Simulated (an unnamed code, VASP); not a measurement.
**SnSe: VASP beside the unnamed code**

Wanted: the spread between two codes on one cell, functional and k mesh. The cell is taken from a series of runs on this material, whose earlier steps may have relaxed, scaled, displaced or heated it; both programs get it as it stands.

Method: plane waves, with VASP 6.6.1 beside it; PBE, in the unnamed code.

## Step 1: The starting structure

It takes space group Pnma (No. 62, orthorhombic). Conventional cell: a = 11.795 Å, b = 4.207 Å, c = 4.567 Å, α = 90.00°, β = 90.00°, γ = 90.00°. Nearest to Sn lie 3 Se at 2.79 to 2.82 Å. Nearest to Se lie 3 Sn at 2.79 to 2.82 Å. Farther neighbours and most contacts between anions are not listed.

Coordinates:

```cif
data_structure
_symmetry_space_group_name_H-M 'Pnma'
_symmetry_Int_Tables_number 62
_cell_length_a 11.7947
_cell_length_b 4.2067
_cell_length_c 4.5672
_cell_angle_alpha 90.000
_cell_angle_beta 90.000
_cell_angle_gamma 90.000
_cell_volume 226.61
loop_
_atom_site_label
_atom_site_type_symbol
_atom_site_symmetry_multiplicity
_atom_site_Wyckoff_symbol
_atom_site_fract_x
_atom_site_fract_y
_atom_site_fract_z
_atom_site_occupancy
Sn1 Sn 4 c 0.12146 0.25000 0.11668 1
Se1 Se 4 c 0.35488 0.25000 0.02392 1
```

## Step 2: unnamed code: zone-centre phonons, PBE

The unnamed code runs on its default PAW (the set named soft_2) files.

Second derivatives magnify differences that forces hide, and they need a tight electronic threshold.

input.yaml reads:

```yaml
crystal:
  lattice:
    - [11.794677952, 0.0, 0.0]
    - [0.0, 4.2066748068, 0.0]
    - [0.0, 0.0, 4.5672216163]
  atoms:
    - { symbol: Sn, position: [0.1214575951, 0.25, 0.1166831557] }
    - { symbol: Sn, position: [0.3785424049, 0.75, 0.6166831557] }
    - { symbol: Sn, position: [0.6214575951, 0.25, 0.3833168443] }
    - { symbol: Sn, position: [0.8785424049, 0.75, 0.8833168443] }
    - { symbol: Se, position: [0.3548769077, 0.25, 0.023916418] }
    - { symbol: Se, position: [0.1451230923, 0.75, 0.523916418] }
    - { symbol: Se, position: [0.8548769077, 0.25, 0.476083582] }
    - { symbol: Se, position: [0.6451230923, 0.75, 0.976083582] }
kpoints:
  mp_grid: { grid: [4, 6, 6] }
hamiltonian:
  xc: pbe
scf:
  occupations: { method: fixed }
output:
  eigenvalues: true
phonons:
  method: dfpt
```

On the command line:

```
dft run input.yaml --threads 16 --pin off --max-ram 61440MiB --backend cuda --events-out ev --progress --plain --runs-dir out
```

Numbers of over 12 decimals in the logs are rounded to 6 here.

Output:

```text
zone centre: on kpoints.mp_grid the ground state, and the responses unless they are solved on pairs of k-points, stand on 56 of the mesh's 144 k-points, reduced under 2 symmetry operations, with k and −k counted as one. Each operation leaves every solved displacement unchanged or reverses it
Engine: dft, aarch64-unknown-linux-gnu
Pseudopotentials: kind: paw
Pseudopotential: Sn, paw, valence charge 14, recommended cutoff 420 eV (normal), Sn.paw
Pseudopotential: Se, paw, valence charge 16, recommended cutoff 420 eV (normal), Se.paw
Functional definition: PBE
  parameter kappa = 0.804
  parameter beta = 0.066725
  exchange = pbe_x(kappa = kappa, mu = beta*pi^2/3)
  correlation = pbe_c(beta = beta)
device memory: the entry about to start is reckoned to put 9.7 GiB on a device that reports 182.5 GiB free
GPU FFT provider: cuFFT
GPU libraries: cuBLAS 13.8.1, cuFFT 12.4.0, cuSOLVER 12.3.2
GPU matrix products: emulated (plane waves: as basis.precision tells), large ones in fixed point in workspaces of 1.00 GiB
Crystal: 8 atoms, lattice volume = 226.609 Å³
Basis set: ecut = 420 eV, 4399 PW (Γ), exchange–correlation on 160×60×64 points (8 copies of the dense FFT grid, shifted against one another)
Bands: 72, of which v1, the nominal top of the filled ones, is band 60 counted from 1 (59 counted from 0)
Symmetry: 8 space group operations
k-points: 56 of 144 (irreducible under 2 space group operations, time reversal used)
Non-local potential: Sn, projectors of the file, l = 0: 2, l = 1: 2, l = 2: 2, l = 3: 2
Non-local potential: Se, projectors of the file, l = 0: 2, l = 1: 2, l = 2: 3, l = 3: 1
PAW form: soft (Blöchl's): semilocal exchange-correlation on the pseudo side does not see the compensation charge
PAW one-centre angular grid: Sn, 590 points (default); XC on 64 Gauss nodes
PAW one-centre angular grid: Se, 590 points (default); XC on 64 Gauss nodes
Initial density: superposition of atomic densities (neutral atoms: chi_scale 0, normalization atom), corrected by the library's trained network
Initial wavefunctions: pseudopotential atomic-orbital guess
GPU buffer pool allocated for 76800 grid points (all kernels)
GPU transforms: local potential and band sums: pruned to the plane-wave sphere, on 80×30×32
Functional: x = pbe(κ = 0.804, μ = 0.219515), c = pbe(β = 0.066725)
SCF iter   1: F=—  HF=-45976.678328 eV  |F-HF|=—  |Δ(HF+E_count)|=         —  Δρ=1.32e-3  dr2=5.68e-3  ethr=1.77e-3  ⟨swp⟩=4.5  Hψ=12738  notcnv=0  defer=517
preconditioner: auto → Resta (q_TF=auto, 2.454 Å⁻¹)  ε∞=2.8  [insulator: Δε(μ)=0.631 eV  Ē_g=16.575 eV  n_scr=56 (ndim 8)  ℏωp=22.1 eV  f_vac=0.004  ε∞_Penn≈2.8]
SCF iter   2: F=—  HF=-45976.675240 eV  |F-HF|=—  |Δ(HF+E_count)|=   3.09e-3  Δρ=6.21e-4  dr2=7.49e-4  ethr=4.73e-6  ⟨swp⟩=2.2  Hψ=7020  notcnv=0  defer=552
SCF iter   3: F=—  HF=-45976.675715 eV  |F-HF|=—  |Δ(HF+E_count)|=   4.75e-4  Δρ=2.82e-4  dr2=1.41e-4  ethr=6.24e-7  ⟨swp⟩=2.0  Hψ=6112  notcnv=0  defer=552
SCF iter   4: F=—  HF=-45976.675586 eV  |F-HF|=—  |Δ(HF+E_count)|=   1.29e-4  Δρ=7.96e-5  dr2=1.17e-5  ethr=1.18e-7  ⟨swp⟩=2.0  Hψ=4760  notcnv=0  defer=488
SCF iter   5: F=—  HF=-45976.676013 eV  |F-HF|=—  |Δ(HF+E_count)|=   4.28e-4  Δρ=1.82e-5  dr2=9.51e-7  ethr=9.74e-9  ⟨swp⟩=2.0  Hψ=7112  notcnv=0  defer=392
SCF iter   6: F=—  HF=-45976.676013 eV  |F-HF|=—  |Δ(HF+E_count)|=   6.28e-8  Δρ=7.27e-6  dr2=1.10e-7  ethr=7.92e-10  ⟨swp⟩=2.0  Hψ=7112  notcnv=0  defer=393
SCF iter   7: F=—  HF=-45976.676013 eV  |F-HF|=—  |Δ(HF+E_count)|=   1.39e-7  Δρ=1.74e-6  dr2=6.95e-9  ethr=9.19e-11  ⟨swp⟩=3.0  Hψ=7112  notcnv=0  defer=395
SCF iter   8: F=—  HF=-45976.676013 eV  |F-HF|=—  |Δ(HF+E_count)|=   2.26e-9  Δρ=3.84e-7  dr2=3.03e-10  ethr=5.79e-12  ⟨swp⟩=3.0  Hψ=7094  notcnv=0  defer=395
SCF iter   9: F=-45976.676013 eV  HF=-45976.676013 eV  |F-HF|=7.28e-12  |Δ(HF+E_count)|=  3.49e-10  Δρ=9.48e-8  dr2=2.07e-11  ethr=1.00e-12  ⟨swp⟩=13.3  Hψ=26061  notcnv=0
SCF 1 converged in 9 iterations: F = -45976.676013 eV  dr2 = 2.07e-11
  greatest PAW one-centre occupation: 1.000 electrons in one spin orbital (limit 2), on the Se atom at site 7 (counted from 0), in its partial waves of l = 2
device memory: the entry about to start is reckoned to put 0.1 GiB (of the 0.4 GiB reckoned in all, the device holds 0.3 GiB already) on a device that reports 182.2 GiB free
device memory: the entry about to start is reckoned to put 7.6 GiB on a device that reports 182.2 GiB free
NSCF: frozen V_eff on 48 k-points, pencils in batches of 32, up to order 288
device memory: the entry about to start is reckoned to put 7.6 GiB on a device that reports 182.2 GiB free
NSCF: frozen V_eff on 48 k-points
device memory: the entry about to start is reckoned to put 14.4 GiB (of the 14.7 GiB reckoned in all, the device holds 0.3 GiB already) on a device that reports 181.1 GiB free
DFPT response loops at q = (0, 0, 0) (fractional): preconditioner auto → Resta (q_TF=auto, 2.454 Å⁻¹)  ε∞=9.7 (no band partly filled); β = 1.00, the filter's whole step (`scf.mixing.beta` (0.50) is not read by the response loops at its default; to damp them type it under 1.00, their step now; it binds the ground state too); Anderson in place of MSR1; while a model of the screening serves, it and β = 1 on shorter waves in the place of filter and β
SCF converged after 9 iterations
Free energy (F): -45976.676013 eV
Harris-Foulkes:  -45976.676013 eV  (|F-HF|=7.28e-12)
Internal energy: -45976.676013 eV  (E = F + TS)
E sigma→0 (E₀):  -45976.676013 eV
Fermi energy:    8.152235 eV
--- Per-component energies (eV) ---
  E_band       = -1968.693016
  E_kinetic    = 1212.467245
  E_local      = -13745.572044  (includes V_loc(G=0)·N_el)
  E_nonlocal   = -2513.988888
  E_hartree    = 7191.362477
  E_xc         = -1948.167365
  E_vxc        = -776.781513  (∫ρ·V_xc dr)
  E_paw        = -24179.498401  (= ΣΔE_a)
  E_vpaw       = -527.540345  (= ΣTr[D̂ρ^β])
  E_aug_tail   = -0.002342  (compensation charges beyond the density's cutoff)
  E_ewald      = -11993.276697
  E_smearing   = -0.000000  (= −TS)
  E_closure    = 0.000000  (closes the sum)
  Σ components = -45976.676013   (vs F -45976.676013, Δ=0.00e0)
--- Band table (eV; the first three rows and the last of 56) ---
  k-point 0: bands = [... 56 lower, 6.6750, 7.0281, 7.5084, 7.6946, 8.9777, 10.9308, 11.1113, 11.1646, ... 8 higher]
  k-point 1: bands = [... 56 lower, 6.7199, 7.2236, 7.4688, 7.7060, 9.0472, 10.1436, 10.9583, 11.0333, ... 8 higher]
  k-point 2: bands = [... 56 lower, 7.0287, 7.5244, 7.6309, 8.1522, 9.1063, 9.5805, 9.7418, 10.1762, ... 8 higher]
  k-point 55: bands = [... 56 lower, 6.7020, 6.7020, 6.7020, 6.7020, 10.7043, 10.7043, 10.7043, 10.7043, ... 8 higher]
--- Phonons (Γ-DFPT): 6 representative perturbations + reference (Σ response iterations 33) ---
  ASR residual: 4.637e-5 → 0.000e0 eV/Å²; symmetrization residual: 7.240e-9 eV/Å²
  ASR residual per site (eV/Å²): 4.64e-5 4.64e-5 4.64e-5 4.64e-5 1.40e-5 1.40e-5 1.40e-5 1.40e-5
  Γ frequencies (cm⁻¹): 0.00 0.00 0.00 26.29 27.68 45.45 48.47 51.73 55.81 59.05 67.23 69.40 101.10 108.14 120.28 125.41 127.16 131.16 132.68 139.04 141.69 142.51 143.28 179.08
  non-analytic LO–TO correction: not included (Born effective charges unavailable; polar crystals: no LO–TO splitting at Γ)
```

It took 7.1 s on 1 × NVIDIA GB200 with 16 threads of Arm Neoverse V2, shared host; peak memory 3.4 GiB.

(Continued in part 2 of 3.)

[Lines on the potential files, build, host, timing and source positions are cut from VASP's logs without a mark.]

[Logs are printed without paths, hosts, clocks, repeated set-up lines and the standing remarks that a program may print on its own settings, such as how far it seeks lower states.]

[Hosts, paths, dates, database ids (printed as entryN), source tags and the programs' standing remarks are cut or masked in the printed files.]

[VASP runs that did not converge can be left out without a line of their own.]
